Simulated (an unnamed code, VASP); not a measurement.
# SnAs: VASP beside the unnamed code

One calculation is typed for both programs; each brings its own data sets and cutoff. How far apart do they land? The cell is taken from a series of VASP runs on this material, whose earlier steps may have relaxed, scaled or displaced it; both programs get it as it stands.

Method: plane waves, with VASP 6.6.1 beside it; relaxation of cell and atoms at r2SCAN with rVV10, in the unnamed code.

**1. The structure**

Symmetry: Fm-3m, No. 225, cubic system. Conventional cell: a = 5.754 Å, b = 5.754 Å, c = 5.754 Å, α = 90.00°, β = 90.00°, γ = 90.00°. Sn has 6 As at 2.88 Å nearest. Nearest to As lie 6 Sn at 2.88 Å. Farther neighbours are not listed.

Structure file:

```cif
data_structure
_symmetry_space_group_name_H-M 'Fm-3m'
_symmetry_Int_Tables_number 225
_cell_length_a 5.7537
_cell_length_b 5.7537
_cell_length_c 5.7537
_cell_angle_alpha 90.000
_cell_angle_beta 90.000
_cell_angle_gamma 90.000
_cell_volume 190.48
loop_
_atom_site_label
_atom_site_type_symbol
_atom_site_symmetry_multiplicity
_atom_site_Wyckoff_symbol
_atom_site_fract_x
_atom_site_fract_y
_atom_site_fract_z
_atom_site_occupancy
Sn1 Sn 4 b 0.50000 0.00000 0.00000 1
As1 As 4 a 0.00000 0.00000 0.00000 1
```

**2. VASP: relaxation of cell and atoms, r2SCAN with rVV10**

The relaxed volume is the usual yardstick between codes: its relative difference is about their pressure difference at one cell divided by the bulk modulus.

Lines of VASP's logs that name or quote its potential files are left out.

Input file INCAR:

```
SYSTEM = SnAs
PREC = Accurate
ENCUT = 450
EDIFF = 1E-06
NELM = 100
ISMEAR = 1
SIGMA = 0.1
LREAL = .FALSE.
ALGO = Normal
METAGGA = R2SCAN
LUSE_VDW = .TRUE.
IVDW_NL = 2
BPARAM = 11.95
CPARAM = 0.0093
LASPH = .TRUE.
NBANDS = 15
LORBIT = 11
LWAVE = .FALSE.
LCHARG = .FALSE.
KPAR = 2
IBRION = 2
NSW = 50
ISIF = 3
EDIFFG = -0.01
```

Input file POSCAR:

```
SnAs
1.0
    0.0000000000      2.8768709376      2.8768709376
    2.8768709376      0.0000000000      2.8768709376
    2.8768709376      2.8768709376      0.0000000000
Sn As
1 1
Direct
    0.5000000000      0.5000000000      0.5000000000
    0.0000000000      0.0000000000      0.0000000000
```

Input file KPOINTS:

```
Automatic mesh
0
Gamma
8 8 8
0 0 0
```

The projector-augmented-wave data sets are Sn_d and As (PBE family, release 64).

Launch:

```bash
mpirun -np 2 vasp_std
```

Numbers of over 12 decimals in the logs are rounded to 6 here.

Output:

```text
[banner, memory and clock lines left out]
running    2 mpi-ranks, on    1 nodes
 distrk:  each k-point on    1 cores,    2 groups
 distr:  one band on    1 cores,    1 groups

 POSCAR found type information on POSCAR SnAs
 POSCAR found :  2 types and       2 ions
|                                                                             |
|               ----> ADVICE to this user running VASP <----                  |
|                                                                             |
|     You have switched on vdW-DFT.                                           |
|     This routine was written and supplied by Jiri Klimes. We recommend      |
|     that you carefully read and cite the following publications:            |
|       J. Klimes, D.R. Bowler, A. Michelides                                 |
|          J. Phys.: Cond Matt. 22 022201 (2010)                              |
|       J. Klimes, D.R. Bowler, A. Michelides                                 |
|          Phys. Rev. B. 83, 195131 (2011)                                    |
|     and references therein.                                                 |
|                                                                             |

|                                                                             |
|               ----> ADVICE to this user running VASP <----                  |
|                                                                             |
|     You enforced a specific xc type in the INCAR file but a different       |
|     [... a line on the potential file left out ...]
|     I HOPE YOU KNOW WHAT YOU ARE DOING!                                     |
|                                                                             |

 LDA part: xc-table for (None), standard interpolation
 POSCAR, INCAR and KPOINTS ok, starting setup
 FFT: planning ... GRIDC
 FFT: planning ... GRID_SOFT
 FFT: planning ... GRID
 WAVECAR not read
 entering main loop
       N       E                     dE             d eps       ncg     rms          rms(c)
Total rVV10 correction in eV:      0.4362375    21.5668748
Total rVV10 correction in eV:      0.4362375    21.5668748
DAV:   1     0.720510640570E+02    0.72051E+02   -0.92955E+03   877   0.150E+03
DAV:   2    -0.336895060297E+02   -0.10574E+03   -0.10301E+03   954   0.354E+02
DAV:   3    -0.418313911658E+02   -0.81419E+01   -0.80611E+01  1073   0.853E+01
DAV:   4    -0.420138847368E+02   -0.18249E+00   -0.18246E+00  1039   0.138E+01
DAV:   5    -0.420194558100E+02   -0.55711E-02   -0.55710E-02  1178   0.239E+00    0.353E+00
Total rVV10 correction in eV:      0.4378114    21.5668762
Total rVV10 correction in eV:      0.4378114    21.5668762
DAV:   6    -0.390761234555E+02    0.29433E+01   -0.83963E-01  1066   0.152E+01    0.208E+00
Total rVV10 correction in eV:      0.4413587    21.5668762
Total rVV10 correction in eV:      0.4413587    21.5668762
DAV:   7    -0.390737313512E+02    0.23921E-02   -0.85506E-02  1024   0.186E+00    0.919E-01
Total rVV10 correction in eV:      0.4427005    21.5668762
Total rVV10 correction in eV:      0.4427005    21.5668762
DAV:   8    -0.390766348491E+02   -0.29035E-02   -0.54781E-03  1024   0.778E-01    0.294E-01
Total rVV10 correction in eV:      0.4434053    21.5668762
Total rVV10 correction in eV:      0.4434053    21.5668762
DAV:   9    -0.390771280134E+02   -0.49316E-03   -0.69216E-04  1059   0.249E-01    0.557E-02
Total rVV10 correction in eV:      0.4434194    21.5668762
Total rVV10 correction in eV:      0.4434194    21.5668762
DAV:  10    -0.390771342716E+02   -0.62582E-05   -0.95824E-05  1122   0.129E-01    0.279E-02
Total rVV10 correction in eV:      0.4434760    21.5668762
Total rVV10 correction in eV:      0.4434760    21.5668762
DAV:  11    -0.390771397790E+02   -0.55074E-05   -0.12978E-05  1129   0.442E-02    0.506E-03
Total rVV10 correction in eV:      0.4435028    21.5668762
Total rVV10 correction in eV:      0.4435028    21.5668762
DAV:  12    -0.390771404857E+02   -0.70669E-06   -0.27335E-06   940   0.270E-02
Total rVV10 correction in eV:      0.4435094    21.5668762
Total rVV10 correction in eV:      0.4435094    21.5668762
Total rVV10 correction in eV:      0.4435106    21.5668762
Total rVV10 correction in eV:      0.4435106    21.5668762
   1 F= -.39077140E+02 E0= -.39076627E+02  d E =-.390771E+02
 curvature:   0.00 expect dE= 0.000E+00 dE for cont linesearch  0.000E+00
 trial: gam= 0.00000 g(F)=  0.961E-60 g(S)=  0.288E-02 ort = 0.000E+00 (trialstep = 0.100E+01)
 search vector abs. value=  0.288E-02
 bond charge predicted
       N       E                     dE             d eps       ncg     rms          rms(c)
Total rVV10 correction in eV:      0.4436776    21.5668762
Total rVV10 correction in eV:      0.4436776    21.5668762
DAV:   1    -0.391081608332E+02   -0.31021E-01   -0.66378E-01  1066   0.138E+01    0.985E-01
Total rVV10 correction in eV:      0.4418718    21.5668757
Total rVV10 correction in eV:      0.4418718    21.5668757
DAV:   2    -0.390841353116E+02    0.24026E-01   -0.39440E-02  1080   0.363E+00    0.448E-01
Total rVV10 correction in eV:      0.4404459    21.5668757
Total rVV10 correction in eV:      0.4404459    21.5668757
DAV:   3    -0.390780322424E+02    0.61031E-02   -0.16802E-02  1118   0.228E+00    0.717E-02
Total rVV10 correction in eV:      0.4402952    21.5668757
Total rVV10 correction in eV:      0.4402952    21.5668757
DAV:   4    -0.390778868983E+02    0.14534E-03   -0.79665E-04   947   0.310E-01    0.279E-02
Total rVV10 correction in eV:      0.4402542    21.5668757
Total rVV10 correction in eV:      0.4402542    21.5668757
DAV:   5    -0.390778848223E+02    0.20760E-05   -0.29742E-05  1203   0.504E-02    0.224E-02
Total rVV10 correction in eV:      0.4401798    21.5668757
Total rVV10 correction in eV:      0.4401798    21.5668757
DAV:   6    -0.390778877357E+02   -0.29134E-05   -0.22910E-05  1295   0.476E-02    0.486E-03
Total rVV10 correction in eV:      0.4401441    21.5668757
Total rVV10 correction in eV:      0.4401441    21.5668757
DAV:   7    -0.390778891469E+02   -0.14111E-05   -0.82249E-06  1080   0.318E-02    0.390E-03
Total rVV10 correction in eV:      0.4401359    21.5668757
Total rVV10 correction in eV:      0.4401359    21.5668757
DAV:   8    -0.390778881956E+02    0.95126E-06   -0.64492E-07   519   0.635E-03
Total rVV10 correction in eV:      0.4401380    21.5668757
Total rVV10 correction in eV:      0.4401380    21.5668757
Total rVV10 correction in eV:      0.4401364    21.5668757
Total rVV10 correction in eV:      0.4401364    21.5668757
   2 F= -.39077888E+02 E0= -.39077235E+02  d E =-.747710E-03
 trial-energy change:   -0.000748  1 .order   -0.000784   -0.002878    0.001311
 step:   0.6758(harm=  0.6871)  dis= 0.00000  next Energy=   -39.078102 (dE=-0.961E-03)
 bond charge predicted
       N       E                     dE             d eps       ncg     rms          rms(c)
Total rVV10 correction in eV:      0.4400840    21.5668757
Total rVV10 correction in eV:      0.4400840    21.5668757
DAV:   1    -0.390813063521E+02   -0.34172E-02   -0.71213E-02  1066   0.464E+00    0.317E-01
Total rVV10 correction in eV:      0.4406641    21.5668759
Total rVV10 correction in eV:      0.4406641    21.5668759
DAV:   2    -0.390788184726E+02    0.24879E-02   -0.40835E-03  1073   0.115E+00    0.146E-01
Total rVV10 correction in eV:      0.4411344    21.5668759
Total rVV10 correction in eV:      0.4411344    21.5668759
DAV:   3    -0.390781625566E+02    0.65592E-03   -0.18273E-03  1111   0.745E-01    0.228E-02
Total rVV10 correction in eV:      0.4411804    21.5668759
Total rVV10 correction in eV:      0.4411804    21.5668759
DAV:   4    -0.390781344769E+02    0.28080E-04   -0.87453E-05   989   0.106E-01    0.897E-03
Total rVV10 correction in eV:      0.4411956    21.5668759
Total rVV10 correction in eV:      0.4411956    21.5668759
DAV:   5    -0.390781315139E+02    0.29630E-05   -0.32103E-06  1086   0.173E-02    0.727E-03
Total rVV10 correction in eV:      0.4412223    21.5668759
Total rVV10 correction in eV:      0.4412223    21.5668759
DAV:   6    -0.390781286865E+02    0.28274E-05   -0.22916E-06   815   0.170E-02    0.158E-03
Total rVV10 correction in eV:      0.4412322    21.5668759
Total rVV10 correction in eV:      0.4412322    21.5668759
DAV:   7    -0.390781275379E+02    0.11486E-05   -0.10923E-06   519   0.149E-02    0.101E-03
Total rVV10 correction in eV:      0.4412367    21.5668759
Total rVV10 correction in eV:      0.4412367    21.5668759
DAV:   8    -0.390781278052E+02   -0.26728E-06   -0.18874E-07   484   0.370E-03
Total rVV10 correction in eV:      0.4412341    21.5668759
Total rVV10 correction in eV:      0.4412341    21.5668759
Total rVV10 correction in eV:      0.4412355    21.5668759
Total rVV10 correction in eV:      0.4412355    21.5668759
   3 F= -.39078128E+02 E0= -.39077521E+02  d E =-.987319E-03
 curvature:  -0.34 expect dE=-0.788E-06 dE for cont linesearch -0.788E-06
 trial: gam= 0.00000 g(F)=  0.163E-58 g(S)=  0.230E-05 ort =-0.813E-04 (trialstep = 0.935E+00)
 search vector abs. value=  0.230E-05
 reached required accuracy - stopping structural energy minimisation
```

Hardware: 2 MPI ranks of AMD EPYC 7R43 (Zen 3), shared host.

OUTCAR, selected parts (step 2):

```text
ion  position               nearest neighbor table
   1  0.500  0.500  0.500-   2 2.88   2 2.88   2 2.88   2 2.88   2 2.88   2 2.88
   2  0.000  0.000  0.000-   1 2.88   1 2.88   1 2.88   1 2.88   1 2.88   1 2.88

  LATTYP: Found a face centered cubic cell.
 ALAT       =     5.7537418752

 Subroutine GETGRP returns: Found 48 space group operations
 (whereof 48 operations were pure point group operations)

The static configuration has the point symmetry O_h .

 Found     29 irreducible k-points:

   k-points           NKPTS =     29   k-points in BZ     NKDIM =     29   number of bands    NBANDS=     15

   dimension x,y,z NGX =    28 NGY =   28 NGZ =   28
   dimension x,y,z NGXF=    56 NGYF=   56 NGZF=   56

   ENCUT  =  450.0 eV  33.07 Ry    5.75 a.u.   7.04  7.04  7.04*2*pi/ulx,y,z

   NELECT =      19.0000    total number of electrons

 k-points in reciprocal lattice and weights: Automatic mesh
   0.00000000  0.00000000  0.00000000       0.002
   0.12500000  0.00000000  0.00000000       0.016
   0.25000000  0.00000000  0.00000000       0.016
   0.37500000  0.00000000  0.00000000       0.016
   0.50000000  0.00000000  0.00000000       0.008
   0.12500000  0.12500000  0.00000000       0.012
   0.25000000  0.12500000  0.00000000       0.047
   0.37500000  0.12500000  0.00000000       0.047
   0.50000000  0.12500000  0.00000000       0.047
[...]
-0.37500000  0.50000000  0.12500000       0.023
  -0.25000000  0.50000000  0.25000000       0.012

 average (electrostatic) potential at core
       1-105.8117       2 -52.1977

 E-fermi :   6.8556

 k-point     1 :       0.0000    0.0000    0.0000
  band No.  band energies     occupation
    ...
      6      -6.8542      2.00000
      7       4.4056      2.00000
      8       5.6354      2.00000
      9       5.6354      2.00000
     10       5.6354      2.00000
     11      12.6721      0.00000
     12      12.6722      0.00000
     13      12.6722      0.00000
     14      13.2755      0.00000
     15      13.2755      0.00000

 k-point     2 :       0.1250    0.0000    0.0000
  band No.  band energies     occupation
    ...
      6      -6.6601      2.00000
      7       2.8640      2.00000
      8       5.6624      2.00000
      9       5.6624      2.00000
     10       6.8106      1.68308
     11      11.5825      0.00000
     12      11.5825      0.00000
     13      11.7192      0.00000
     14      13.3631      0.00000
     15      13.7266      0.00000

 k-point     3 :       0.2500    0.0000    0.0000
  band No.  band energies     occupation
    ...
      5     -15.3604      2.00000
      6      -6.0966      2.00000
      7       0.8142      2.00000
      8       5.7740      2.00000
      9       5.7740      2.00000
     10       7.7260     -0.00000
     11      10.0320      0.00000
     12      10.0320      0.00000
     13      10.5892      0.00000
     14      13.9478      0.00000
    ...

  Total        0.0056348      0.0056348      0.0056348      0.0000000      0.0000000     -0.0000000
  in kB        0.1914449      0.1914449      0.1914449      0.0000000      0.0000000     -0.0000000
  external PRESSURE =       0.1914449 kB  Pullay stress =       0.0000000 kB

  energy-cutoff  :      450.00
  volume of cell :       47.16
      direct lattice vectors                 reciprocal lattice vectors
    -0.000000000  2.867518534  2.867518534    -0.174366789  0.174366789  0.174366789
     2.867518534  0.000000000  2.867518534     0.174366789 -0.174366789  0.174366789
     2.867518534  2.867518534  0.000000000     0.174366789  0.174366789 -0.174366789

 POSITION                                       TOTAL-FORCE (eV/Angst)
 -----------------------------------------------------------------------------------
      2.86752      2.86752      2.86752         0.000000     -0.000000      0.000000
      0.00000      0.00000      0.00000        -0.000000      0.000000     -0.000000
 -----------------------------------------------------------------------------------
    total drift:                                0.000000      0.000000      0.000000

  FREE ENERGIE OF THE ION-ELECTRON SYSTEM (eV)
  ---------------------------------------------------
  free  energy   TOTEN  =       -39.0781278052 eV

  energy  without entropy=      -39.0763071722  energy(sigma->0) =      -39.07752093

 reached required accuracy - stopping structural energy minimisation

 total charge
# of ion       s       p       d       tot
------------------------------------------
    1        1.197   0.965  10.013  12.175
    2        1.256   1.490   0.034   2.780
--------------------------------------------------
tot          2.453   2.455  10.047  14.955

[... 3 further parts left out ...]
```

[end of part 1 of 2]

[Lines on the potential files, build, host, timing and source positions are cut from VASP's logs without a mark.]

[Logs are printed without paths, hosts, clocks, repeated set-up lines and the standing remarks that a program may print on its own settings, such as how far it seeks lower states.]

[Hosts, paths, dates, database ids (printed as entryN), source tags and the programs' standing remarks are cut or masked in the printed files.]
